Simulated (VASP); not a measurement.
# AlGa3P4: accuracy against cost in the plane-wave cutoff and SCF threshold

A convergence test on AlGa3P4: the plane-wave cutoff and SCF threshold. The atoms are off their equilibrium sites, so that forces can be compared too. The series runs use r2SCAN, on a cell relaxed with PBE. The plane-wave cutoff tried: ENCUT = 170; ENCUT = 210; ENCUT = 250; ENCUT = 280; ENCUT = 330; ENCUT = 370; ENCUT = 450; ENCUT = 570. The SCF threshold tried: EDIFF = 0.01; EDIFF = 0.001; EDIFF = 1E-04; EDIFF = 1E-05; EDIFF = 1E-06; EDIFF = 1E-08. The cell is invented: it takes the structure of a Materials Project entry for AlGa3N4 (space group 215 there), with some of its atoms replaced by other elements, volume scaled by an estimate. It may not be a known or stable phase.

Main program and level: VASP 6.6.1; PBE; plane waves and PAW (Ga_d, P, Al), in the first sound run; inputs show where later runs differ.

Most raw output is cut from this account.

## (1) Set-up

Before any relaxation, the start is as follows. It takes space group P-43m (No. 215, cubic). The conventional cell has a = 5.038 Å, b = 5.038 Å, c = 5.038 Å, α = 90.00°, β = 90.00°, γ = 90.00°. Ga has 4 P at 2.20 Å nearest. P has 1 Al at 2.13 Å and 3 Ga at 2.20 Å nearest. Nearest to Al lie 4 P at 2.13 Å. It derives from AlGa3N4. it takes the structure of a Materials Project entry for AlGa3N4 (space group 215 there), with some of its atoms replaced by other elements, volume scaled by an estimate. Farther neighbours are not listed.

## (2) Rough relaxation of the start cell

The start is only an estimate, so a cheap relaxation brings it near a minimum before any careful run. PBE, the usual starting point, adds the gradient of the density.

Input file INCAR:

```
SYSTEM = AlGa3P4
PREC = Normal
ENCUT = 400
EDIFF = 1E-05
NELM = 60
ISMEAR = -1
SIGMA = 0.05
LREAL = .FALSE.
ALGO = Fast
GGA = PE
NBANDS = 39
LORBIT = 11
LWAVE = .FALSE.
LCHARG = .FALSE.
KPAR = 2
NCORE = 2
IBRION = 2
NSW = 40
ISIF = 3
EDIFFG = -0.04
```

Input file POSCAR:

```
AlGa3P4
1.0
    5.0383160000      0.0000000000      0.0000000000
    0.0000000000      5.0383160000      0.0000000000
    0.0000000000      0.0000000000      5.0383160000
Ga P Al
3 4 1
Direct
    0.5000000000      0.5000000000      0.0000000000
    0.5000000000      0.0000000000      0.5000000000
    0.0000000000      0.5000000000      0.5000000000
    0.7557144200      0.7557144200      0.2442855800
    0.7557144200      0.2442855800      0.7557144200
    0.2442855800      0.7557144200      0.7557144200
    0.2442855800      0.2442855800      0.2442855800
    0.0000000000      0.0000000000      0.0000000000
```

Input file KPOINTS:

```
Automatic mesh
0
Gamma
3 3 3
0 0 0
```

PAW data sets: Ga_d, P and Al (PBE family, release 64).

The run is started by

```console
$ mpirun -np 4 vasp_std
```

Elapsed: 23 s, on 4 MPI ranks of Intel Xeon Platinum 8488C (Sapphire Rapids), shared host; peak memory 0.57 GiB.

The gap is read on the k-mesh alone, so it is an upper bound where the band edges lie off the mesh. This relaxation is a rough one on cheap settings, only to bring the start near its minimum. After so large a change of volume the plane waves of the start cell no longer fit, so the final stress carries a basis-set error. The run keeps the 24 symmetry operations of its start, so it cannot find a distortion of lower symmetry.

The steps of the relaxation:

| step | energy less that of the first step (eV) | largest force (eV/Å) | pressure (GPa) | volume (Å³) |
| --- | --- | --- | --- | --- |
| 1 | 0.0000 | 1.2963 | 36.97 | 127.90 |
| 2 | -1.9123 | 0.2668 | -12.96 | 209.06 |
| 3 | -3.6549 | 0.0942 | -0.92 | 168.87 |
| 4 | -3.6594 | 0.1145 | -0.27 | 167.53 |
| 5 | -3.6596 | 0.1275 | 0.16 | 166.67 |
| 6 | -3.6614 | 0.0516 | 0.16 | 166.54 |
| 7 | -3.6616 | 0.0063 | 0.21 | 166.46 |

| conventional cell, symmetrised | before | after | change |
| --- | --- | --- | --- |
| a (Å) | 5.038 | 5.501 | +9.2 % |
| b (Å) | 5.038 | 5.501 | +9.2 % |
| c (Å) | 5.038 | 5.501 | +9.2 % |
| volume (Å³/atom) | 15.99 | 20.81 | +30.2 % |

The atoms that moved most (Å, as changes of fractional coordinates times the final cell):

| atom | dx | dy | dz | length |
| --- | --- | --- | --- | --- |
| P4 | -0.028 | -0.028 | 0.028 | 0.048 |
| P5 | -0.028 | 0.028 | -0.028 | 0.048 |
| P6 | 0.028 | -0.028 | -0.028 | 0.048 |
| P7 | 0.028 | 0.028 | 0.028 | 0.048 |

The relaxed structure:

```xyz
8
Lattice="5.5009 0.0000 0.0000 0.0000 5.5009 0.0000 0.0000 0.0000 5.5009" Properties=species:S:1:pos:R:3 pbc="T T T"
Ga    2.7505    2.7505    0.0000
Ga    2.7505    0.0000    2.7505
Ga    0.0000    2.7505    2.7505
P     4.1291    4.1291    1.3718
P     4.1291    1.3718    4.1291
P     1.3718    4.1291    4.1291
P     1.3718    1.3718    1.3718
Al    0.0000    0.0000    0.0000
```

A gap read on the k-mesh alone can miss the band edges.

Numbers from this step:

- electrons: 62
- bands: 39
- irreducible k-points: 4
- symmetry operations: 24
- free energy (TOTEN): -37.63 eV
- Fermi energy: 5.213 eV
- pressure: 0.2146 GPa
- metallic: no
- valence top at k: 0, 0, 0
- conduction bottom at k: 0, 0, 0
- least direct gap at k: 0, 0, 0
- SCF cycles over all ionic steps: 65
- gap on the k-mesh: 1.712 eV
- least direct gap on the k-mesh: 1.712 eV

It ends with a largest force of 0.006 eV/Å and a pressure of 0.21 GPa.

## (3) Second relaxation

A relaxation keeps the plane waves of the cell it began with, so it is repeated from the new cell, on a basis made for it.

INCAR is that of step 2.

Input file POSCAR:

```
AlGa3P4
1.0
    5.5009048488      0.0000000000      0.0000000000
    0.0000000000      5.5009048488      0.0000000000
    0.0000000000      0.0000000000      5.5009048488
Ga P Al
3 4 1
Direct
    0.5000000000      0.5000000000      0.0000000000
    0.5000000000      0.0000000000      0.5000000000
    0.0000000000      0.5000000000      0.5000000000
    0.7506268821      0.7506268821      0.2493731179
    0.7506268821      0.2493731179      0.7506268821
    0.2493731179      0.7506268821      0.7506268821
    0.2493731179      0.2493731179      0.2493731179
    0.0000000000      0.0000000000      0.0000000000
```

KPOINTS is that of step 2.

The run is started by

```console
$ mpirun -np 4 vasp_std
```

Run time: 10 s. Hardware: 4 MPI ranks; peak memory 0.53 GiB.

Little changed from the start: no atom moved by 0.005 Å and no cell edge by 0.1 %.

Numbers from this step:

```yaml
free_energy_toten: -37.67 eV
pressure: 0.2201 GPa
scf_cycles_over_all_ionic_steps: 15
gap_on_the_k_mesh: 1.711 eV
least_direct_gap_on_the_k_mesh: 1.711 eV
```

It ends with a largest force of 0.006 eV/Å and a pressure of 0.22 GPa. The volume moved by under 0.01 %: the run met its threshold at the first step.

## (4) Plane-wave cutoff: ENCUT = 170

This step: r2SCAN; plane waves and PAW (Ga_d, P, Al); invented cell (VASP 6.6.1).

The basis grows with ENCUT, and energy and stress both move with it. r2SCAN adds the kinetic-energy density, costs more than a GGA and is run with LASPH.

Input file INCAR:

```
SYSTEM = AlGa3P4
PREC = Accurate
ENCUT = 170
EDIFF = 1E-06
NELM = 100
ISMEAR = -1
SIGMA = 0.05
LREAL = .FALSE.
ALGO = Normal
METAGGA = R2SCAN
LASPH = .TRUE.
NBANDS = 39
LORBIT = 11
LWAVE = .FALSE.
LCHARG = .FALSE.
KPAR = 4
ISIF = 2
```

Input file POSCAR:

```
AlGa3P4
1.0
    5.5009048488      0.0000000000      0.0000000000
    0.0000000000      5.5009048488      0.0000000000
    0.0000000000      0.0000000000      5.5009048488
Ga P Al
3 4 1
Direct
    0.5029580000      0.4979510000      0.0036300000
    0.5096220000     -0.0042190000      0.5020810000
    0.0007460000      0.4980350000      0.4916470000
    0.7419380000      0.7534500000      0.2497270000
    0.7469530000      0.2458930000      0.7491650000
    0.2510200000      0.7521330000      0.7506290000
    0.2439490000      0.2429650000      0.2469930000
   -0.0034280000     -0.0016960000      0.0078940000
```

Input file KPOINTS:

```
Automatic mesh
0
Gamma
5 5 5
0 0 0
```

The structure was displaced a little from the last result, to break its symmetry.

The run is started by

```console
$ mpirun -np 4 vasp_std
```

Wall time 81 s (4 MPI ranks); peak memory 0.7 GiB; 4.8 min of CPU time.

Spin-orbit coupling is off here; it would split degenerate levels. The PAW data sets were made with PBE, which is usual practice but a small mismatch for other functionals.

This step gave:

| Property | Result |
| --- | --- |
| SCF cycles | 16 |
| irreducible k-points | 63 |
| symmetry operations | 1 |
| free energy (TOTEN) | -73.4778 eV |
| Fermi energy | 5.110 eV |
| pressure | -81.40 GPa |
| gap on the k-mesh | 1.678 eV |
| least direct gap on the k-mesh | 1.678 eV |

The series starts at -9.1847 eV an atom and -81.40 GPa, after 16 cycles in 81 s.

## (5) Plane-wave cutoff: ENCUT = 210

INCAR, as its differences from that of step 4:

```diff
@@ -2,3 +2,3 @@
 PREC = Accurate
-ENCUT = 170
+ENCUT = 210
 EDIFF = 1E-06
```

POSCAR is that of step 4.

KPOINTS is that of step 4.

The run is started by

```console
$ mpirun -np 4 vasp_std
```

It took 2.4 min on 4 MPI ranks; peak memory 0.85 GiB; 8.7 min of CPU time.

Against the run before the energy moves by -877.95 meV an atom and the pressure by +62.06 GPa, after 16 cycles in 2.4 min.

## (6) Plane-wave cutoff: ENCUT = 250

INCAR, as its differences from that of step 5:

```diff
@@ -2,3 +2,3 @@
 PREC = Accurate
-ENCUT = 210
+ENCUT = 250
 EDIFF = 1E-06
```

POSCAR is that of step 5.

KPOINTS is that of step 5.

The run is started by

```console
$ mpirun -np 4 vasp_std
```

Run time: 2.5 min. Hardware: 4 MPI ranks; peak memory 0.9 GiB; 9 min of CPU time.

Against the run before the energy moves by -103.61 meV an atom and the pressure by +14.32 GPa, after 15 cycles in 2.5 min.

## (7) Plane-wave cutoff: ENCUT = 280

INCAR, as its differences from that of step 6:

```diff
@@ -2,3 +2,3 @@
 PREC = Accurate
-ENCUT = 250
+ENCUT = 280
 EDIFF = 1E-06
```

POSCAR is that of step 6.

KPOINTS is that of step 6.

The run is started by

```console
$ mpirun -np 4 vasp_std
```

Elapsed: 3 min, on 4 MPI ranks; peak memory 1 GiB.

Against the run before the energy moves by -11.48 meV an atom and the pressure by +2.50 GPa, after 13 cycles in 3 min.

## (8) Plane-wave cutoff: ENCUT = 330

INCAR, as its differences from that of step 7:

```diff
@@ -2,3 +2,3 @@
 PREC = Accurate
-ENCUT = 280
+ENCUT = 330
 EDIFF = 1E-06
```

POSCAR is that of step 7.

KPOINTS is that of step 7.

The run is started by

```console
$ mpirun -np 4 vasp_std
```

Run time: 4.1 min. Hardware: 4 MPI ranks; peak memory 1.3 GiB; 15 min of CPU time.

Against the run before the energy moves by -3.18 meV an atom and the pressure by +0.60 GPa, after 16 cycles in 4.1 min.

## (9) Plane-wave cutoff: ENCUT = 370

INCAR, as its differences from that of step 8:

```diff
@@ -2,3 +2,3 @@
 PREC = Accurate
-ENCUT = 330
+ENCUT = 370
 EDIFF = 1E-06
```

POSCAR is that of step 8.

KPOINTS is that of step 8.

The run is started by

```console
$ mpirun -np 4 vasp_std
```

The job ended after 3.6 min (4 MPI ranks; peak memory 1.3 GiB).

Against the run before the energy moves by +0.18 meV an atom and the pressure by -0.12 GPa, after 13 cycles in 3.6 min.

## (10) Plane-wave cutoff: ENCUT = 450

INCAR, as its differences from that of step 9:

```diff
@@ -2,3 +2,3 @@
 PREC = Accurate
-ENCUT = 370
+ENCUT = 450
 EDIFF = 1E-06
```

POSCAR is that of step 9.

KPOINTS is that of step 9.

The run is started by

```console
$ mpirun -np 4 vasp_std
```

Wall time 5 min (4 MPI ranks); peak memory 1.7 GiB.

Against the run before the energy moves by -0.79 meV an atom and the pressure by +0.11 GPa, after 13 cycles in 5 min.

## (11) Plane-wave cutoff: ENCUT = 570

INCAR, as its differences from that of step 10:

```diff
@@ -2,3 +2,3 @@
 PREC = Accurate
-ENCUT = 450
+ENCUT = 570
 EDIFF = 1E-06
```

POSCAR is that of step 10.

KPOINTS is that of step 10.

The run is started by

```console
$ mpirun -np 4 vasp_std
```

The job ended after 7.2 min (4 MPI ranks; peak memory 2.4 GiB).

Against the run before the energy moves by -0.65 meV an atom and the pressure by +0.04 GPa, after 13 cycles in 7.2 min.

## (12) The plane-wave cutoff series as a table

This step: convergence of r2SCAN results with the cutoff; plane waves and PAW; invented cell (VASP 6.6.1).

This step runs nothing: it gathers the runs above.

Differences are taken from the run with ENCUT = 570. Results of the series, by row:

| setting | status | energy less the reference (meV/atom) | pressure (GPa) | largest force difference (meV/Å) | gap (eV) | SCF cycles | wall time (s) |
| --- | --- | --- | --- | --- | --- | --- | --- |
| ENCUT = 170 | converged | 997.5 | -81.4 | 92.53 | 1.678 | 16 | 81 |
| ENCUT = 210 | converged | 119.5 | -19.34 | 20.53 | 1.682 | 16 | 142 |
| ENCUT = 250 | converged | 15.91 | -5.017 | 19.22 | 1.678 | 15 | 149.1 |
| ENCUT = 280 | converged | 4.435 | -2.52 | 30.76 | 1.677 | 13 | 177.1 |
| ENCUT = 330 | converged | 1.26 | -1.92 | 22.17 | 1.675 | 16 | 245.1 |
| ENCUT = 370 | converged | 1.438 | -2.044 | 22.16 | 1.675 | 13 | 216.1 |
| ENCUT = 450 | converged | 0.6525 | -1.931 | 14.05 | 1.675 | 13 | 302.1 |
| ENCUT = 570 | converged | 0 | -1.894 | 0 | 1.675 | 13 | 433.1 |

## (13) SCF threshold: EDIFF = 0.01

This step: r2SCAN; plane waves and PAW (Ga_d, P, Al); invented cell (VASP 6.6.1).

EDIFF stops the electronic loop; forces need it tighter than energies do.

INCAR, as its differences from that of step 11:

```diff
@@ -2,4 +2,4 @@
 PREC = Accurate
-ENCUT = 570
-EDIFF = 1E-06
+ENCUT = 400
+EDIFF = 0.01
 NELM = 100
```

POSCAR is that of step 11.

KPOINTS is that of step 11.

The run is started by

```console
$ mpirun -np 4 vasp_std
```

The job ended after 1.9 min (4 MPI ranks; peak memory 1.4 GiB).

This step gave:

* SCF cycles: 9
* free energy (TOTEN): -81.4482 eV
* Fermi energy: 5.118 eV
* pressure: -2.808 GPa
* gap on the k-mesh: 1.674 eV
* least direct gap on the k-mesh: 1.674 eV

The series starts at -10.1810 eV an atom and -2.81 GPa, after 9 cycles in 1.9 min.

## (14) SCF threshold: EDIFF = 0.001

INCAR, as its differences from that of step 13:

```diff
@@ -3,3 +3,3 @@
 ENCUT = 400
-EDIFF = 0.01
+EDIFF = 0.001
 NELM = 100
```

POSCAR is that of step 13.

KPOINTS is that of step 13.

The run is started by

```console
$ mpirun -np 4 vasp_std
```

The job ended after 2 min (4 MPI ranks; peak memory 1.4 GiB).

Against the run before the energy moves by -0.03 meV an atom and the pressure by +0.93 GPa, after 10 cycles in 2 min.

## (15) SCF threshold: EDIFF = 1E-04

INCAR, as its differences from that of step 14:

```diff
@@ -3,3 +3,3 @@
 ENCUT = 400
-EDIFF = 0.001
+EDIFF = 1E-04
 NELM = 100
```

POSCAR is that of step 14.

KPOINTS is that of step 14.

The run is started by

```console
$ mpirun -np 4 vasp_std
```

The job ended after 2 min (4 MPI ranks; peak memory 1.4 GiB).

Against the run before the energy moves by -0.01 meV an atom and the pressure by -0.06 GPa, after 11 cycles in 2 min.

## (16) SCF threshold: EDIFF = 1E-05

INCAR, as its differences from that of step 15:

```diff
@@ -3,3 +3,3 @@
 ENCUT = 400
-EDIFF = 1E-04
+EDIFF = 1E-05
 NELM = 100
```

POSCAR is that of step 15.

KPOINTS is that of step 15.

The run is started by

```console
$ mpirun -np 4 vasp_std
```

Wall time 3 min (4 MPI ranks); peak memory 1.4 GiB; 11 min of CPU time.

Against the run before the energy stays within 0.01 meV an atom; the pressure moves by -0.09 GPa, after 13 cycles in 3 min.

## (17) SCF threshold: EDIFF = 1E-06

INCAR, as its differences from that of step 16:

```diff
@@ -3,3 +3,3 @@
 ENCUT = 400
-EDIFF = 1E-05
+EDIFF = 1E-06
 NELM = 100
```

POSCAR is that of step 16.

KPOINTS is that of step 16.

The run is started by

```console
$ mpirun -np 4 vasp_std
```

Elapsed: 3.3 min, on 4 MPI ranks; peak memory 1.4 GiB.

Against the run before the energy stays within 0.01 meV an atom and the pressure within 0.01 GPa, after 13 cycles in 3.3 min.

## (18) SCF threshold: EDIFF = 1E-08

INCAR, as its differences from that of step 17:

```diff
@@ -3,3 +3,3 @@
 ENCUT = 400
-EDIFF = 1E-06
+EDIFF = 1E-08
 NELM = 100
```

POSCAR is that of step 17.

KPOINTS is that of step 17.

The run is started by

```console
$ mpirun -np 4 vasp_std
```

Wall time 4.2 min (4 MPI ranks); peak memory 1.4 GiB; 16 min of CPU time.

Against the run before the energy stays within 0.01 meV an atom; the pressure moves by +0.02 GPa, after 20 cycles in 4.2 min.

## (19) The SCF threshold series as a table

This step: convergence of r2SCAN results with the threshold; plane waves and PAW; invented cell (VASP 6.6.1).

No new run; the numbers come from the runs before.

Differences are taken from the run with EDIFF = 1E-08. Results of the series, by row:

| setting | status | energy less the reference (meV/atom) | pressure (GPa) | largest force difference (meV/Å) | gap (eV) | SCF cycles | wall time (s) |
| --- | --- | --- | --- | --- | --- | --- | --- |
| EDIFF = 0.01 | converged | 0.04369 | -2.808 | 16.38 | 1.674 | 9 | 114 |
| EDIFF = 0.001 | converged | 0.01028 | -1.878 | 7.713 | 1.674 | 10 | 118 |
| EDIFF = 1E-04 | converged | 0.003399 | -1.94 | 2.646 | 1.675 | 11 | 122 |
| EDIFF = 1E-05 | converged | 1.15e-4 | -2.031 | 0.261 | 1.675 | 13 | 182.1 |
| EDIFF = 1E-06 | converged | 8.38e-5 | -2.032 | 0.167 | 1.675 | 13 | 198.1 |
| EDIFF = 1E-08 | converged | 0 | -2.009 | 0 | 1.675 | 20 | 254.1 |

## (20) What came out

| Property | Result |
| --- | --- |
| plane-wave cutoff from which the energy stays within 10 meV/atom of the reference | ENCUT = 280 |
| plane-wave cutoff from which the energy stays within 1 meV/atom of the reference | ENCUT = 450 |
| plane-wave cutoff from which the pressure stays within 0.2 GPa of the reference | ENCUT = 330 |
| spread of the pressure over the plane-wave cutoff | 79.5 GPa |
| spread of the energy over the plane-wave cutoff | 997 meV/atom |
| SCF threshold from which the energy stays within 10 meV/atom of the reference | EDIFF = 0.01 |
| SCF threshold from which the energy stays within 1 meV/atom of the reference | EDIFF = 0.01 |
| SCF threshold from which the pressure stays within 0.2 GPa of the reference | EDIFF = 0.001 |
| spread of the pressure over the SCF threshold | 0.930 GPa |
| spread of the energy over the SCF threshold | 0.0437 meV/atom |

From ENCUT = 450 on, the energy stays within 1 meV an atom of the reference, at 70 % of its time. The pressure holds within 0.2 GPa from ENCUT = 330 on. These cutoffs are 0.6 to 2 times the default of the data sets, about 280 eV; at the default the run is off by +4.4 meV an atom, -0.63 GPa, 30.8 meV/Å in forces, and at 1.3 times by +1.4 meV an atom, -0.15 GPa, 22.2 meV/Å in forces. Energy differences between like cells converge faster than these totals. From EDIFF = 0.01 on, the energy stays within 1 meV an atom of the reference, at 45 % of its time. The pressure holds within 0.2 GPa from EDIFF = 0.001 on. The loosest stop saves 11 of 20 cycles and costs +0.0 meV an atom, -0.80 GPa, 16.4 meV/Å in forces. Differences are taken from the run with ENCUT = 570, which is itself not the exact limit. The runs at ENCUT = 170; ENCUT = 210; ENCUT = 250 are over 30 meV an atom or 2 GPa off and describe the material poorly.

[Lines on the potential files, build, host, timing and source positions are cut from VASP's logs without a mark.]

[Logs are printed without paths, hosts, clocks, repeated set-up lines and the standing remarks that a program may print on its own settings, such as how far it seeks lower states.]

[Hosts, paths, dates, database ids (printed as entryN), source tags and the programs' standing remarks are cut or masked in the printed files.]

[A measured line is paired with the nearest computed mode of its activity, which favours agreement.]

[In band tables of VASP the shares of atoms and orbitals are scaled to a sum of 1 inside the atoms' spheres.]
